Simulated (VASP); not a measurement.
# Lattice of TiGa3 across functionals and dispersion corrections

How close do the usual functionals, with and without dispersion, come to the cell of TiGa3? The levels: PBEsol, LDA, PBE, r2SCAN and PBEsol + D3(BJ). The start is a cell from a database of measured crystal structures.

Program: VASP 6.6.1. Level of theory: PBEsol; plane waves and PAW (Ti_sv, Ga_d), in the first sound run; inputs show where later runs differ. Results are calculated unless marked as measured.

**1. Starting point**

Before any relaxation, the start is as follows. It takes space group I4/mmm (No. 139, tetragonal). The conventional cell has a = 3.795 Å, b = 3.795 Å, c = 8.748 Å, α = 90.00°, β = 90.00°, γ = 90.00°. Ti has 12 Ga at 2.68 to 2.90 Å nearest. Nearest to Ga lie 4 Ti at 2.68 Å and 8 Ga at 2.90 Å. Ga has 8 Ga at 2.68 to 2.90 Å and 4 Ti at 2.90 Å nearest. Farther neighbours are not listed.

**2. Relaxation with PBEsol**

The start need not lie at this functional's minimum. ISIF = 3 frees volume, shape and positions, and EDIFFG sets the threshold on forces and stress at which the search stops. PBEsol restores the gradient expansion of exchange and is tuned for the cells of solids.

INCAR reads:

```
SYSTEM = TiGa3
PREC = Accurate
ENCUT = 520
EDIFF = 1E-06
NELM = 100
ISMEAR = -1
SIGMA = 0.05
LREAL = .FALSE.
ALGO = Normal
GGA = PS
NBANDS = 31
LASPH = .TRUE.
LORBIT = 11
LWAVE = .FALSE.
LCHARG = .FALSE.
KPAR = 2
IBRION = 2
NSW = 60
ISIF = 3
EDIFFG = -0.01
```

POSCAR reads:

```
TiGa3
1.0
   -1.8975000000      1.8975000000      4.3740000000
    1.8975000000     -1.8975000000      4.3740000000
    1.8975000000      1.8975000000     -4.3740000000
Ti Ga
1 3
Direct
    0.0000000000      0.0000000000      0.0000000000
    0.5000000000      0.5000000000      0.0000000000
    0.7500000000      0.2500000000      0.5000000000
    0.2500000000      0.7500000000      0.5000000000
```

KPOINTS reads:

```
Automatic mesh
0
Gamma
10 10 10
0 0 0
```

Potentials, in the order of the species: Ti_sv and Ga_d (PBE family, release 64).

Command:

```console
$ mpirun -np 2 vasp_std
```

Output:

```text
[banner, memory and clock lines left out]
running    2 mpi-ranks, on    1 nodes
 distrk:  each k-point on    1 cores,    2 groups
 distr:  one band on    1 cores,    1 groups

 POSCAR found type information on POSCAR TiGa
 POSCAR found :  2 types and       4 ions
|                                                                             |
|               ----> ADVICE to this user running VASP <----                  |
|                                                                             |
|     You enforced a specific xc type in the INCAR file but a different       |
|     [... a line on the potential file left out ...]
|     I HOPE YOU KNOW WHAT YOU ARE DOING!                                     |
|                                                                             |

 LDA part: xc-table for (Slater+PW92), standard interpolation
 POSCAR, INCAR and KPOINTS ok, starting setup
 FFT: planning ... GRIDC
 FFT: planning ... GRID_SOFT
 FFT: planning ... GRID
 WAVECAR not read
 entering main loop
       N       E                     dE             d eps       ncg     rms          rms(c)
DAV:   1     0.403393438648E+03    0.40339E+03   -0.24897E+04  6465   0.302E+03
DAV:   2     0.282926429380E+02   -0.37510E+03   -0.36796E+03  6486   0.590E+02
DAV:   3    -0.195530922653E+02   -0.47846E+02   -0.47189E+02  8040   0.171E+02
DAV:   4    -0.221054895180E+02   -0.25524E+01   -0.25166E+01  9267   0.369E+01
DAV:   5    -0.221818488108E+02   -0.76359E-01   -0.76340E-01  8448   0.544E+00    0.108E+01
DAV:   6    -0.208573376281E+02    0.13245E+01   -0.21788E+01  7913   0.241E+01    0.610E+00
DAV:   7    -0.202051340871E+02    0.65220E+00   -0.75849E+00  7858   0.174E+01    0.285E+00
DAV:   8    -0.201208530217E+02    0.84281E-01   -0.89256E-01  6832   0.877E+00    0.814E-01
DAV:   9    -0.201100795878E+02    0.10773E-01   -0.10278E-01  8275   0.638E+00    0.276E-01
DAV:  10    -0.201106233652E+02   -0.54378E-03   -0.13019E-02  8090   0.121E+00    0.120E-01
DAV:  11    -0.201105666345E+02    0.56731E-04   -0.19215E-03 10209   0.439E-01    0.707E-02
DAV:  12    -0.201105635175E+02    0.31169E-05   -0.22379E-04  8985   0.444E-01    0.230E-02
DAV:  13    -0.201105757093E+02   -0.12192E-04   -0.12039E-04 10524   0.161E-01    0.514E-03
DAV:  14    -0.201105773244E+02   -0.16151E-05   -0.34172E-05  7431   0.158E-01    0.395E-03
DAV:  15    -0.201105770043E+02    0.32010E-06   -0.52505E-06  6771   0.999E-02
   1 F= -.20110577E+02 E0= -.20104483E+02  d E =-.201106E+02
 curvature:   0.00 expect dE= 0.000E+00 dE for cont linesearch  0.000E+00
 trial: gam= 0.00000 g(F)=  0.460E-46 g(S)=  0.703E-01 ort = 0.000E+00 (trialstep = 0.100E+01)
 search vector abs. value=  0.703E-01
 bond charge predicted
       N       E                     dE             d eps       ncg     rms          rms(c)
DAV:   1    -0.217151787944E+02   -0.16046E+01   -0.25065E+01  8201   0.604E+01    0.862E+00
DAV:   2    -0.204709836564E+02    0.12442E+01   -0.62813E+00  8498   0.269E+01    0.329E+00
DAV:   3    -0.202512415622E+02    0.21974E+00   -0.14557E+00  8762   0.979E+00    0.233E+00
DAV:   4    -0.201327247020E+02    0.11852E+00   -0.39064E-01  8290   0.656E+00    0.665E-01
DAV:   5    -0.201292141059E+02    0.35106E-02   -0.51175E-02  9035   0.246E+00    0.531E-01
DAV:   6    -0.201285696919E+02    0.64441E-03   -0.79260E-03  8304   0.185E+00    0.237E-01
DAV:   7    -0.201279460677E+02    0.62362E-03   -0.34205E-03  9300   0.145E+00    0.610E-02
DAV:   8    -0.201279367624E+02    0.93053E-05   -0.69764E-04  8822   0.270E-01    0.201E-02
DAV:   9    -0.201279337375E+02    0.30249E-05   -0.11310E-04  7813   0.117E-01    0.176E-02
DAV:  10    -0.201279334561E+02    0.28136E-06   -0.92004E-06  7218   0.150E-01
   2 F= -.20127933E+02 E0= -.20122420E+02  d E =-.173565E-01
[...]
3 F= -.20134390E+02 E0= -.20128685E+02  d E =-.238128E-01
[...]
4 F= -.20134380E+02 E0= -.20128683E+02  d E =-.238033E-01
[...]
5 F= -.20134352E+02 E0= -.20128656E+02  d E =0.285488E-04
 trial-energy change:    0.000029  1 .order   -0.000052   -0.000245    0.000142
 step:   0.3279(harm=  0.5926)  dis= 0.00000  next Energy=   -20.134420 (dE=-0.396E-04)
 bond charge predicted
       N       E                     dE             d eps       ncg     rms          rms(c)
DAV:   1    -0.201363060282E+02   -0.19541E-02   -0.31423E-02  8736   0.223E+00    0.302E-01
DAV:   2    -0.201349081352E+02    0.13979E-02   -0.85071E-03  8161   0.893E-01    0.125E-01
DAV:   3    -0.201345596163E+02    0.34852E-03   -0.22467E-03  8554   0.409E-01    0.835E-02
DAV:   4    -0.201344088090E+02    0.15081E-03   -0.48255E-04  8403   0.263E-01    0.226E-02
DAV:   5    -0.201344058940E+02    0.29151E-05   -0.72831E-05  8582   0.115E-01    0.183E-02
DAV:   6    -0.201344057619E+02    0.13201E-06   -0.11305E-05  8286   0.732E-02    0.835E-03
DAV:   7    -0.201344061512E+02   -0.38925E-06   -0.37346E-06  7662   0.473E-02
   6 F= -.20134406E+02 E0= -.20128710E+02  d E =-.258070E-04
 curvature:  -0.12 expect dE=-0.483E-05 dE for cont linesearch -0.333E-06
 trial: gam= 0.25655 g(F)=  0.446E-48 g(S)=  0.403E-04 ort =-0.270E-04 (trialstep = 0.814E+00)
 search vector abs. value=  0.437E-04
 reached required accuracy - stopping structural energy minimisation
```

Elapsed: 8.6 min, on 2 MPI ranks of AMD EPYC 9R14 (Zen 4), shared host; peak memory 0.7 GiB.

The logs omit lines about the potential files and the build; timing stands in the text.

From OUTCAR (step 2):

```text
ion  position               nearest neighbor table
   1  0.000  0.000  0.000-   2 2.68   2 2.68   2 2.68   2 2.68   4 2.90   3 2.90   4 2.90   4 2.90
                             3 2.90   3 2.90   4 2.90   3 2.90
   2  0.500  0.500  0.000-   1 2.68   1 2.68   1 2.68   1 2.68   4 2.90   3 2.90   4 2.90   3 2.90
                             4 2.90   4 2.90   3 2.90   3 2.90
   3  0.750  0.250  0.500-   4 2.68   4 2.68   4 2.68   4 2.68   2 2.90   1 2.90   2 2.90   1 2.90
                             2 2.90   2 2.90   1 2.90   1 2.90
   4  0.250  0.750  0.500-   3 2.68   3 2.68   3 2.68   3 2.68   2 2.90   1 2.90   2 2.90   2 2.90
                             1 2.90   1 2.90   2 2.90   1 2.90

  LATTYP: Found a body centered tetragonal cell.
 ALAT       =     3.7950000000
 C/A-ratio  =     2.3051383399

 Subroutine GETGRP returns: Found 16 space group operations
 (whereof 16 operations were pure point group operations)

The static configuration has the point symmetry D_4h.

 Found    102 irreducible k-points:

   k-points           NKPTS =    102   k-points in BZ     NKDIM =    102   number of bands    NBANDS=     31

   dimension x,y,z NGX =    40 NGY =   40 NGZ =   40
   dimension x,y,z NGXF=    80 NGYF=   80 NGZF=   80

   ENCUT  =  520.0 eV  38.22 Ry    6.18 a.u.   9.54  9.54  9.54*2*pi/ulx,y,z

   NELECT =      51.0000    total number of electrons

 k-points in reciprocal lattice and weights: Automatic mesh
   0.00000000  0.00000000  0.00000000       0.001
   0.10000000 -0.00000000  0.00000000       0.008
   0.20000000 -0.00000000  0.00000000       0.008
   0.30000000 -0.00000000  0.00000000       0.008
   0.40000000 -0.00000000  0.00000000       0.008
   0.50000000 -0.00000000  0.00000000       0.004
   0.10000000  0.10000000  0.00000000       0.008
   0.20000000  0.10000000  0.00000000       0.016
   0.30000000  0.10000000  0.00000000       0.016
[...]
-0.40000000 -0.40000000  0.40000000       0.002
   0.50000000  0.50000000  0.50000000       0.001

 average (electrostatic) potential at core
       1 -72.6271       2 -62.0507       3 -62.0820       4 -62.0820

 E-fermi :   7.8295

 k-point     1 :       0.0000    0.0000    0.0000
  band No.  band energies     occupation
    ...
     21       3.8563      2.00000
     22       4.5880      2.00000
     23       6.5317      2.00000
     24       6.5317      2.00000
     25       6.6126      2.00000
     26       8.4672      0.00001
     27       8.9953      0.00000
     28      10.0200      0.00000
     29      10.0200      0.00000
     30      11.0659      0.00000
    ...

 k-point     2 :       0.1000   -0.0000    0.0000
  band No.  band energies     occupation
    ...
     21       3.5284      2.00000
     22       4.9380      2.00000
     23       5.8020      2.00000
     24       6.4947      2.00000
     25       6.6249      2.00000
     26       8.5068      0.00000
     27       9.1480      0.00000
     28       9.5992      0.00000
     29      10.5477      0.00000
     30      10.6335      0.00000
    ...

 k-point     3 :       0.2000   -0.0000    0.0000
  band No.  band energies     occupation
    ...
     21       3.0057      2.00000
     22       4.3482      2.00000
     23       5.5696      2.00000
     24       6.3562      2.00000
     25       6.8516      2.00000
     26       7.9203      0.27996
     27       9.0859      0.00000
     28      10.1486      0.00000
     29      10.2095      0.00000
     30      10.9240      0.00000
    ...

  Total       -0.0393532     -0.0393532      0.0156267      0.0000000     -0.0000000      0.0000000
  in kB       -1.0345560     -1.0345560      0.4108107      0.0000000     -0.0000000      0.0000000
  external PRESSURE =      -0.5527671 kB  Pullay stress =       0.0000000 kB

  energy-cutoff  :      520.00
  volume of cell :       60.94
      direct lattice vectors                 reciprocal lattice vectors
    -1.874308088  1.874308088  4.337047427     0.000000000  0.266765108  0.115285804
     1.874308088 -1.874308088  4.337047427     0.266765108  0.000000000  0.115285804
     1.874308088  1.874308088 -4.337047427     0.266765108  0.266765108  0.000000000

 POSITION                                       TOTAL-FORCE (eV/Angst)
 -----------------------------------------------------------------------------------
     -0.00000      0.00000      0.00000        -0.000000     -0.000000      0.000000
      0.00000      0.00000      4.33705        -0.000000     -0.000000      0.000000
      0.00000      1.87431      2.16852         0.000000     -0.000000     -0.000000
      1.87431      0.00000      2.16852        -0.000000      0.000000      0.000000
 -----------------------------------------------------------------------------------
    total drift:                               -0.000000     -0.000000      0.000000

  FREE ENERGIE OF THE ION-ELECTRON SYSTEM (eV)
  ---------------------------------------------------
  free  energy   TOTEN  =       -20.1344061512 eV

  energy  without entropy=      -20.1230133220  energy(sigma->0) =      -20.12870974

 reached required accuracy - stopping structural energy minimisation

 total charge
# of ion       s       p       d       tot
------------------------------------------
    1        2.151   6.109   2.026  10.286
    2        0.983   0.781   9.991  11.754
    3        0.896   0.831   9.984  11.712
    4        0.896   0.831   9.984  11.712
--------------------------------------------------
tot          4.927   8.552  31.985  45.464

[... 3 further parts left out ...]
```

This run has no spin polarisation. Its electron count is odd, so without a moment it is a metal by construction. The PAW data sets were made with PBE, which is usual practice but a small mismatch for other functionals. The run keeps the 16 symmetry operations of its start, so it cannot find a distortion of lower symmetry.

The steps of the relaxation:

```
step  energy less that of the first step (eV)  largest force (eV/Å)  pressure (GPa)  volume (Å³)
   1                                   0.0000                0.0000           -3.51        62.99
   2                                  -0.0174                0.0000            2.22        59.90
   3                                  -0.0238                0.0000           -0.04        60.93
   4                                  -0.0238                0.0000            0.20        60.89
   5                                  -0.0238                0.0000           -0.16        61.05
   6                                  -0.0238                0.0000           -0.06        60.94
```

```
conventional cell, symmetrised  before  after  change
                         a (Å)   3.795  3.749  -1.2 %
                         b (Å)   3.795  3.749  -1.2 %
                         c (Å)   8.748  8.674  -0.8 %
              volume (Å³/atom)   15.75  15.24  -3.3 %
```

Final coordinates:

```xyz
4
Lattice="-1.8743 1.8743 4.3370 1.8743 -1.8743 4.3370 1.8743 1.8743 -4.3370" Properties=species:S:1:pos:R:3 pbc="T T T"
Ti    0.0000    0.0000    0.0000
Ga    0.0000    0.0000    4.3370
Ga    0.0000    1.8743    2.1685
Ga    1.8743    0.0000    2.1685
```

This step gave:

```
electrons                       : 51
bands                           : 31
irreducible k-points            : 102
symmetry operations             : 16
free energy (TOTEN)             : -20.13 eV
energy at zero smearing         : -20.13 eV
Fermi energy                    : 7.830 eV
pressure                        : -0.05528 GPa
metallic                        : yes
SCF cycles over all ionic steps : 56
```

It ends with forces that vanish by symmetry and a pressure of -0.06 GPa. The volume lies -3.3 % from that of the database's start, which holds the thermal and zero-point expansion of its experiment. The conventional cell has a = 3.749 and c = 8.674 Å.

[end of part 1 of 3]

[Lines on the potential files, build, host, timing and source positions are cut from VASP's logs without a mark.]

[Logs are printed without paths, hosts, clocks, repeated set-up lines and the standing remarks that a program may print on its own settings, such as how far it seeks lower states.]

[Hosts, paths, dates, database ids (printed as entryN), source tags and the programs' standing remarks are cut or masked in the printed files.]

[A measured line is paired with the nearest computed mode of its activity, which favours agreement.]

[In band tables of VASP the shares of atoms and orbitals are scaled to a sum of 1 inside the atoms' spheres.]
